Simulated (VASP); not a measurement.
# Quasi-harmonic expansion of SrO, part 5 of 6

Aim: the thermal expansion and heat capacity of SrO from phonons at several volumes. The start is a cell from a database of measured crystal structures.

VASP 6.6.1; PBEsol; plane waves and PAW (Sr_sv, O).

So far. Step 10 (Static energy at fixed volume, volume scale 0.98): Little changed from the start: no atom moved by 0.005 Å and no cell edge by 0.1 %.

The database entry behind the starting cell differs from later determinations by our own check (about 0.5 % short), so it need not match the best structure at ambient conditions.

### Step 12. Static energy at fixed volume, volume scale 1.06

System of this step: SrO. The structure is cubic, space group Fm-3m (No. 225). Conventional cell: a = 5.235 Å, b = 5.235 Å, c = 5.235 Å, α = 90.00°, β = 90.00°, γ = 90.00°. Sr has 6 O at 2.62 Å nearest. Nearest to O lie 6 Sr at 2.62 Å. Farther neighbours and most contacts between anions are not listed.

Contents of INCAR:

```
SYSTEM = SrO
PREC = Accurate
ENCUT = 520
EDIFF = 1E-08
NELM = 100
ISMEAR = 0
SIGMA = 0.05
LREAL = .FALSE.
ALGO = Normal
GGA = PS
NBANDS = 14
LORBIT = 11
LWAVE = .FALSE.
LCHARG = .FALSE.
KPAR = 12
IBRION = 2
NSW = 30
ISIF = 4
EDIFFG = -0.002
```

Contents of POSCAR:

```
SrO
1.0
    0.0000000000      2.6172878298      2.6172878298
    2.6172878298      0.0000000000      2.6172878298
    2.6172878298      2.6172878298      0.0000000000
Sr O
1 1
Direct
    0.5000000000      0.5000000000      0.5000000000
    0.0000000000      0.0000000000      0.0000000000
```

Contents of KPOINTS:

```
Automatic mesh
0
Gamma
11 11 11
0 0 0
```

Potentials, in the order of the species: Sr_sv and O (PBE family, release 64).

The run is started by

```bash
$ mpirun -np 12 vasp_std
```

What it wrote:

```text
[... set-up lines as in an earlier step ...]
 entering main loop
       N       E                     dE             d eps       ncg     rms          rms(c)
DAV:   1     0.625671435473E+02    0.62567E+02   -0.77735E+03  1568   0.106E+03
DAV:   2    -0.109888577835E+02   -0.73556E+02   -0.67028E+02  2168   0.220E+02
DAV:   3    -0.145133735800E+02   -0.35245E+01   -0.35087E+01  2318   0.420E+01
DAV:   4    -0.145766465168E+02   -0.63273E-01   -0.63247E-01  1912   0.423E+00
[...]
DAV:  14    -0.126091024296E+02    0.29801E-06   -0.14153E-07  1892   0.321E-03    0.101E-03
DAV:  15    -0.126091024397E+02   -0.10131E-07   -0.65958E-09  1384   0.656E-04    0.381E-04
DAV:  16    -0.126091024306E+02    0.91277E-08   -0.10999E-09   862   0.360E-04
   1 F= -.12609102E+02 E0= -.12609102E+02  d E =-.126091E+02
[...]
reached required accuracy - stopping structural energy minimisation
```

Elapsed: 4.2 s, on 12 MPI ranks of AMD EPYC 9R45, shared host; peak memory 1.9 GiB.

Parts of OUTCAR (step 12):

```text
  Total       -1.0716384     -1.0716384     -1.0716384      0.0000000     -0.0000000     -0.0000000
  in kB      -47.8822330    -47.8822330    -47.8822330      0.0000000     -0.0000000     -0.0000000
  external PRESSURE =     -47.8822330 kB  Pullay stress =       0.0000000 kB

 POSITION                                       TOTAL-FORCE (eV/Angst)
 -----------------------------------------------------------------------------------
      2.61729      2.61729      2.61729        -0.000000     -0.000000      0.000000
      0.00000      0.00000      0.00000         0.000000      0.000000     -0.000000
 -----------------------------------------------------------------------------------
    total drift:                                0.000000      0.000000      0.000000

  FREE ENERGIE OF THE ION-ELECTRON SYSTEM (eV)
  ---------------------------------------------------
  free  energy   TOTEN  =       -12.6091024306 eV

  energy  without entropy=      -12.6091024306  energy(sigma->0) =      -12.60910243

[... 2 parts as in an earlier step ...]

[... 2 further parts left out ...]
[key lines of the parts left out:]
E-fermi :   1.5891
```

### Step 13. Force constants in the supercell, volume scale 1.06

System of this step: SrO. The cell holds 54 atoms: 27 Sr and 27 O. Its edges and angles: a = 11.104 Å, b = 11.104 Å, c = 11.104 Å, α = 60.0°, β = 60.0°, γ = 60.0°. It derives from SrO, repeated 3×3×3.

Contents of INCAR:

```
SYSTEM = SrO
PREC = Accurate
ENCUT = 520
EDIFF = 1E-07
NELM = 100
ISMEAR = 0
SIGMA = 0.05
LREAL = .FALSE.
ALGO = Normal
GGA = PS
NBANDS = 264
LWAVE = .FALSE.
LCHARG = .FALSE.
KPAR = 4
IBRION = 6
NSW = 1
NFREE = 2
POTIM = 0.015
ISIF = 0
ADDGRID = .TRUE.
```

Contents of POSCAR:

```
SrO
1.0
    0.0000000000      7.8518634894      7.8518634894
    7.8518634894      0.0000000000      7.8518634894
    7.8518634894      7.8518634894      0.0000000000
Sr O
27 27
Direct
    0.1666666667      0.1666666667      0.1666666667
    0.1666666667      0.1666666667      0.5000000000
    0.1666666667      0.1666666667      0.8333333333
    0.1666666667      0.5000000000      0.1666666667
    0.1666666667      0.5000000000      0.5000000000
    0.1666666667      0.5000000000      0.8333333333
    0.1666666667      0.8333333333      0.1666666667
    0.1666666667      0.8333333333      0.5000000000
    0.1666666667      0.8333333333      0.8333333333
    0.5000000000      0.1666666667      0.1666666667
    0.5000000000      0.1666666667      0.5000000000
    0.5000000000      0.1666666667      0.8333333333
    0.5000000000      0.5000000000      0.1666666667
    0.5000000000      0.5000000000      0.5000000000
    0.5000000000      0.5000000000      0.8333333333
    0.5000000000      0.8333333333      0.1666666667
    0.5000000000      0.8333333333      0.5000000000
    0.5000000000      0.8333333333      0.8333333333
    0.8333333333      0.1666666667      0.1666666667
    0.8333333333      0.1666666667      0.5000000000
    0.8333333333      0.1666666667      0.8333333333
    0.8333333333      0.5000000000      0.1666666667
    0.8333333333      0.5000000000      0.5000000000
    0.8333333333      0.5000000000      0.8333333333
    0.8333333333      0.8333333333      0.1666666667
    0.8333333333      0.8333333333      0.5000000000
    0.8333333333      0.8333333333      0.8333333333
    0.0000000000      0.0000000000      0.0000000000
    0.0000000000      0.0000000000      0.3333333333
    0.0000000000      0.0000000000      0.6666666667
    0.0000000000      0.3333333333      0.0000000000
    0.0000000000      0.3333333333      0.3333333333
    0.0000000000      0.3333333333      0.6666666667
    0.0000000000      0.6666666667      0.0000000000
    0.0000000000      0.6666666667      0.3333333333
    0.0000000000      0.6666666667      0.6666666667
    0.3333333333      0.0000000000      0.0000000000
    0.3333333333      0.0000000000      0.3333333333
    0.3333333333      0.0000000000      0.6666666667
    0.3333333333      0.3333333333      0.0000000000
    0.3333333333      0.3333333333      0.3333333333
    0.3333333333      0.3333333333      0.6666666667
    0.3333333333      0.6666666667      0.0000000000
    0.3333333333      0.6666666667      0.3333333333
    0.3333333333      0.6666666667      0.6666666667
    0.6666666667      0.0000000000      0.0000000000
    0.6666666667      0.0000000000      0.3333333333
    0.6666666667      0.0000000000      0.6666666667
    0.6666666667      0.3333333333      0.0000000000
    0.6666666667      0.3333333333      0.3333333333
    0.6666666667      0.3333333333      0.6666666667
    0.6666666667      0.6666666667      0.0000000000
    0.6666666667      0.6666666667      0.3333333333
    0.6666666667      0.6666666667      0.6666666667
```

Contents of KPOINTS:

```
Automatic mesh
0
Gamma
2 2 2
0 0 0
```

The run is started by

```bash
$ mpirun -np 12 vasp_std
```

What it wrote:

```text
[... set-up lines as in an earlier step ...]
 entering main loop
       N       E                     dE             d eps       ncg     rms          rms(c)
DAV:   1     0.315187032104E+04    0.31519E+04   -0.22377E+05  1584   0.157E+03
DAV:   2    -0.989110570467E+02   -0.32508E+04   -0.31308E+04  1944   0.378E+02
DAV:   3    -0.377233565399E+03   -0.27832E+03   -0.27661E+03  2007   0.989E+01
DAV:   4    -0.392874296284E+03   -0.15641E+02   -0.15597E+02  2304   0.200E+01
[...]
DAV:  15    -0.340446276788E+03   -0.84961E-05   -0.45240E-05  1989   0.125E-02    0.516E-02
DAV:  16    -0.340446275913E+03    0.87541E-06   -0.66855E-06  1950   0.475E-03    0.165E-02
DAV:  17    -0.340446275939E+03   -0.26863E-07   -0.49484E-07  1548   0.131E-03
   1 F= -.34044628E+03 E0= -.34044628E+03  d E =-.185023E-19
[...]
2 F= -.34044558E+03 E0= -.34044558E+03  d E =-.132138E-19
[...]
3 F= -.34044558E+03 E0= -.34044558E+03  d E =-.154941E-19
[...]
4 F= -.34044578E+03 E0= -.34044578E+03  d E =-.130504E-19
[...]
5 F= -.34044578E+03 E0= -.34044578E+03  d E =-.134299E-19
 Finite differences progress:
  Degree of freedom:   2/  2
  Displacement:        2/  2
  Total:               4/  4
```

Wall time 17 min (12 MPI ranks); peak memory 16 GiB.

From OUTCAR (step 13):

```text
 POSITION                                       TOTAL-FORCE (eV/Angst)
 -----------------------------------------------------------------------------------
      2.61729      2.61729      2.61729         0.000829      0.002885      0.002885
      5.23458      5.23458      2.61729         0.000793      0.002902     -0.002902
      7.85186      7.85186      2.61729        -0.012170     -0.000000      0.000015
      5.23458      2.61729      5.23458         0.000793     -0.002902      0.002902
      7.85186      5.23458      5.23458        -0.000158      0.000006      0.000006
     10.46915      7.85186      5.23458         0.002412     -0.000000      0.003763
      7.85186      2.61729      7.85186        -0.012170      0.000015      0.000000
     10.46915      5.23458      7.85186         0.002412      0.003763      0.000000
     13.08644      7.85186      7.85186        -0.000882     -0.000000      0.000000
      2.61729      5.23458      5.23458         0.000829     -0.002885     -0.002885
      5.23458      7.85186      5.23458         0.002368     -0.000000     -0.003735
      7.85186     10.46915      5.23458        -0.000158     -0.000006      0.000006
      5.23458      5.23458      7.85186         0.002368     -0.003735      0.000000
      7.85186      7.85186      7.85186         0.002626     -0.000000      0.000000
[...]
-----------------------------------------------------------------------------------
    total drift:                               -0.000767     -0.000000     -0.000000

  FREE ENERGIE OF THE ION-ELECTRON SYSTEM (eV)
  ---------------------------------------------------
  free  energy   TOTEN  =      -340.4457822014 eV

  energy  without entropy=     -340.4457822014  energy(sigma->0) =     -340.44578220

[... 1 part as in an earlier step ...]

[... 2 further parts left out ...]
[key lines of the parts left out:]
E-fermi :   1.5662
```

### Step 14. Static energy at fixed volume, volume scale 1.08

System of this step: SrO. Symmetry: Fm-3m, No. 225, cubic system. The conventional cell has a = 5.267 Å, b = 5.267 Å, c = 5.267 Å, α = 90.00°, β = 90.00°, γ = 90.00°. Nearest to Sr lie 6 O at 2.63 Å. O has 6 Sr at 2.63 Å nearest. Farther neighbours and most contacts between anions are not listed.

Contents of INCAR:

```
SYSTEM = SrO
PREC = Accurate
ENCUT = 520
EDIFF = 1E-08
NELM = 100
ISMEAR = 0
SIGMA = 0.05
LREAL = .FALSE.
ALGO = Normal
GGA = PS
NBANDS = 14
LORBIT = 11
LWAVE = .FALSE.
LCHARG = .FALSE.
KPAR = 12
IBRION = 2
NSW = 30
ISIF = 4
EDIFFG = -0.002
```

Contents of POSCAR:

```
SrO
1.0
    0.0000000000      2.6336463034      2.6336463034
    2.6336463034      0.0000000000      2.6336463034
    2.6336463034      2.6336463034      0.0000000000
Sr O
1 1
Direct
    0.5000000000      0.5000000000      0.5000000000
    0.0000000000      0.0000000000      0.0000000000
```

Contents of KPOINTS:

```
Automatic mesh
0
Gamma
11 11 11
0 0 0
```

The run is started by

```bash
$ mpirun -np 12 vasp_std
```

What it wrote:

```text
[... set-up lines as in an earlier step ...]
 entering main loop
       N       E                     dE             d eps       ncg     rms          rms(c)
DAV:   1     0.615691485056E+02    0.61569E+02   -0.76421E+03  1568   0.106E+03
DAV:   2    -0.109865802812E+02   -0.72556E+02   -0.66256E+02  2208   0.219E+02
DAV:   3    -0.145093028133E+02   -0.35227E+01   -0.35079E+01  2268   0.419E+01
DAV:   4    -0.145551812388E+02   -0.45878E-01   -0.45865E-01  1916   0.399E+00
[...]
DAV:  13    -0.125865959321E+02    0.13237E-06   -0.22746E-06  1748   0.126E-02    0.290E-03
DAV:  14    -0.125865956166E+02    0.31550E-06   -0.14839E-07  1966   0.325E-03    0.773E-04
DAV:  15    -0.125865956233E+02   -0.66279E-08   -0.75065E-09  1368   0.695E-04
   1 F= -.12586596E+02 E0= -.12586596E+02  d E =-.125866E+02
[...]
reached required accuracy - stopping structural energy minimisation
```

The job ended after 3.8 s (12 MPI ranks; peak memory 1.9 GiB; 32 s of CPU time).

OUTCAR, selected parts (step 14):

```text
  Total       -1.3819067     -1.3819067     -1.3819067     -0.0000000      0.0000000      0.0000000
  in kB      -60.6020028    -60.6020028    -60.6020028     -0.0000000      0.0000000      0.0000000
  external PRESSURE =     -60.6020028 kB  Pullay stress =       0.0000000 kB

 POSITION                                       TOTAL-FORCE (eV/Angst)
 -----------------------------------------------------------------------------------
      2.63365      2.63365      2.63365        -0.000000     -0.000000     -0.000000
      0.00000      0.00000      0.00000         0.000000      0.000000      0.000000
 -----------------------------------------------------------------------------------
    total drift:                                0.000000      0.000000      0.000000

  FREE ENERGIE OF THE ION-ELECTRON SYSTEM (eV)
  ---------------------------------------------------
  free  energy   TOTEN  =       -12.5865956233 eV

  energy  without entropy=      -12.5865956233  energy(sigma->0) =      -12.58659562

[... 2 parts as in an earlier step ...]

[... 2 further parts left out ...]
[key lines of the parts left out:]
E-fermi :   1.5086
```

### Step 15. Side by side

Times are for 12 MPI ranks of AMD EPYC 9R45, shared host. The runs compared:

| no. | volume scale | energy at zero smearing (eV) | pressure (GPa) | time | memory (GiB) |
| --- | --- | --- | --- | --- | --- |
| 1 | 0.98 | -12.64 | 1.986 | 3.8 s | 1.9 |
| 2 | 1 | -12.64 | -4.36e-6 | 3.8 s | 1.9 |
| 3 | 1.02 | -12.64 | -1.777 | 3.8 s | 1.8 |
| 4 | 1.04 | -12.63 | -3.366 | 4 s | 1.9 |
| 5 | 1.06 | -12.61 | -4.788 | 4.2 s | 1.9 |
| 6 | 1.08 | -12.59 | -6.060 | 3.8 s | 1.9 |

### Step 16. Force constants in the supercell, volume scale 1.08

System of this step: SrO. The cell holds 54 atoms: 27 Sr and 27 O. Cell: a = 11.174 Å, b = 11.174 Å, c = 11.174 Å, α = 60.0°, β = 60.0°, γ = 60.0°. It derives from SrO, repeated 3×3×3.

Contents of INCAR:

```
SYSTEM = SrO
PREC = Accurate
ENCUT = 520
EDIFF = 1E-07
NELM = 100
ISMEAR = 0
SIGMA = 0.05
LREAL = .FALSE.
ALGO = Normal
GGA = PS
NBANDS = 264
LWAVE = .FALSE.
LCHARG = .FALSE.
KPAR = 4
IBRION = 6
NSW = 1
NFREE = 2
POTIM = 0.015
ISIF = 0
ADDGRID = .TRUE.
```

Contents of POSCAR:

```
SrO
1.0
    0.0000000000      7.9009389102      7.9009389102
    7.9009389102      0.0000000000      7.9009389102
    7.9009389102      7.9009389102      0.0000000000
Sr O
27 27
Direct
    0.1666666667      0.1666666667      0.1666666667
    0.1666666667      0.1666666667      0.5000000000
    0.1666666667      0.1666666667      0.8333333333
    0.1666666667      0.5000000000      0.1666666667
    0.1666666667      0.5000000000      0.5000000000
    0.1666666667      0.5000000000      0.8333333333
    0.1666666667      0.8333333333      0.1666666667
    0.1666666667      0.8333333333      0.5000000000
    0.1666666667      0.8333333333      0.8333333333
    0.5000000000      0.1666666667      0.1666666667
    0.5000000000      0.1666666667      0.5000000000
    0.5000000000      0.1666666667      0.8333333333
    0.5000000000      0.5000000000      0.1666666667
    0.5000000000      0.5000000000      0.5000000000
    0.5000000000      0.5000000000      0.8333333333
    0.5000000000      0.8333333333      0.1666666667
    0.5000000000      0.8333333333      0.5000000000
    0.5000000000      0.8333333333      0.8333333333
    0.8333333333      0.1666666667      0.1666666667
    0.8333333333      0.1666666667      0.5000000000
    0.8333333333      0.1666666667      0.8333333333
    0.8333333333      0.5000000000      0.1666666667
    0.8333333333      0.5000000000      0.5000000000
    0.8333333333      0.5000000000      0.8333333333
    0.8333333333      0.8333333333      0.1666666667
    0.8333333333      0.8333333333      0.5000000000
    0.8333333333      0.8333333333      0.8333333333
    0.0000000000      0.0000000000      0.0000000000
    0.0000000000      0.0000000000      0.3333333333
    0.0000000000      0.0000000000      0.6666666667
    0.0000000000      0.3333333333      0.0000000000
    0.0000000000      0.3333333333      0.3333333333
    0.0000000000      0.3333333333      0.6666666667
    0.0000000000      0.6666666667      0.0000000000
    0.0000000000      0.6666666667      0.3333333333
    0.0000000000      0.6666666667      0.6666666667
    0.3333333333      0.0000000000      0.0000000000
    0.3333333333      0.0000000000      0.3333333333
    0.3333333333      0.0000000000      0.6666666667
    0.3333333333      0.3333333333      0.0000000000
    0.3333333333      0.3333333333      0.3333333333
    0.3333333333      0.3333333333      0.6666666667
    0.3333333333      0.6666666667      0.0000000000
    0.3333333333      0.6666666667      0.3333333333
    0.3333333333      0.6666666667      0.6666666667
    0.6666666667      0.0000000000      0.0000000000
    0.6666666667      0.0000000000      0.3333333333
    0.6666666667      0.0000000000      0.6666666667
    0.6666666667      0.3333333333      0.0000000000
    0.6666666667      0.3333333333      0.3333333333
    0.6666666667      0.3333333333      0.6666666667
    0.6666666667      0.6666666667      0.0000000000
    0.6666666667      0.6666666667      0.3333333333
    0.6666666667      0.6666666667      0.6666666667
```

Contents of KPOINTS:

```
Automatic mesh
0
Gamma
2 2 2
0 0 0
```

The run is started by

```bash
$ mpirun -np 12 vasp_std
```

What it wrote:

```text
[... set-up lines as in an earlier step ...]
 entering main loop
       N       E                     dE             d eps       ncg     rms          rms(c)
DAV:   1     0.314001761736E+04    0.31400E+04   -0.22273E+05  1584   0.157E+03
DAV:   2    -0.896640225159E+02   -0.32297E+04   -0.31016E+04  1926   0.376E+02
DAV:   3    -0.379083528868E+03   -0.28942E+03   -0.28781E+03  2025   0.994E+01
DAV:   4    -0.392308045931E+03   -0.13225E+02   -0.13186E+02  2313   0.195E+01
[...]
DAV:  17    -0.339839026838E+03    0.12337E-06   -0.18365E-07  1305   0.696E-04    0.452E-03
DAV:  18    -0.339839026730E+03    0.10894E-06   -0.15771E-07  1083   0.759E-04    0.138E-03
DAV:  19    -0.339839026676E+03    0.53296E-07   -0.51682E-08  1026   0.409E-04
   1 F= -.33983903E+03 E0= -.33983903E+03  d E =-.720139E-12
[...]
2 F= -.33983837E+03 E0= -.33983837E+03  d E =-.803117E-12
[...]
3 F= -.33983837E+03 E0= -.33983837E+03  d E =-.759559E-12
[...]
4 F= -.33983856E+03 E0= -.33983856E+03  d E =-.706371E-12
[...]
5 F= -.33983856E+03 E0= -.33983856E+03  d E =-.918455E-12
 Finite differences progress:
  Degree of freedom:   2/  2
  Displacement:        2/  2
  Total:               4/  4
```

Elapsed: 17 min, on 12 MPI ranks; peak memory 17 GiB.

Parts of OUTCAR (step 16):

```text
 POSITION                                       TOTAL-FORCE (eV/Angst)
 -----------------------------------------------------------------------------------
      2.63365      2.63365      2.63365         0.000799      0.002818      0.002818
      5.26729      5.26729      2.63365         0.000764      0.002834     -0.002834
      7.90094      7.90094      2.63365        -0.012261     -0.000000      0.000017
      5.26729      2.63365      5.26729         0.000764     -0.002834      0.002834
      7.90094      5.26729      5.26729        -0.000151      0.000006      0.000006
     10.53459      7.90094      5.26729         0.002344     -0.000000      0.003666
      7.90094      2.63365      7.90094        -0.012261      0.000017     -0.000000
     10.53459      5.26729      7.90094         0.002344      0.003666     -0.000000
     13.16823      7.90094      7.90094         0.001228     -0.000000     -0.000000
      2.63365      5.26729      5.26729         0.000799     -0.002818     -0.002818
      5.26729      7.90094      5.26729         0.002302     -0.000000     -0.003639
      7.90094     10.53459      5.26729        -0.000151     -0.000006      0.000006
      5.26729      5.26729      7.90094         0.002302     -0.003639     -0.000000
      7.90094      7.90094      7.90094         0.002578     -0.000000     -0.000000
[...]
-----------------------------------------------------------------------------------
    total drift:                               -0.000575     -0.000000     -0.000000

  FREE ENERGIE OF THE ION-ELECTRON SYSTEM (eV)
  ---------------------------------------------------
  free  energy   TOTEN  =      -339.8385630327 eV

  energy  without entropy=     -339.8385630327  energy(sigma->0) =     -339.83856303

[... 1 part as in an earlier step ...]

[... 2 further parts left out ...]
[key lines of the parts left out:]
E-fermi :   1.4047
```

(Continued in part 6 of 6.)

[Lines on the potential files, build, host, timing and source positions are cut from VASP's logs without a mark.]

[Logs are printed without paths, hosts, clocks, repeated set-up lines and the standing remarks that a program may print on its own settings, such as how far it seeks lower states.]

[Hosts, paths, dates, database ids (printed as entryN), source tags and the programs' standing remarks are cut or masked in the printed files.]

[In band tables of VASP the shares of atoms and orbitals are scaled to a sum of 1 inside the atoms' spheres.]
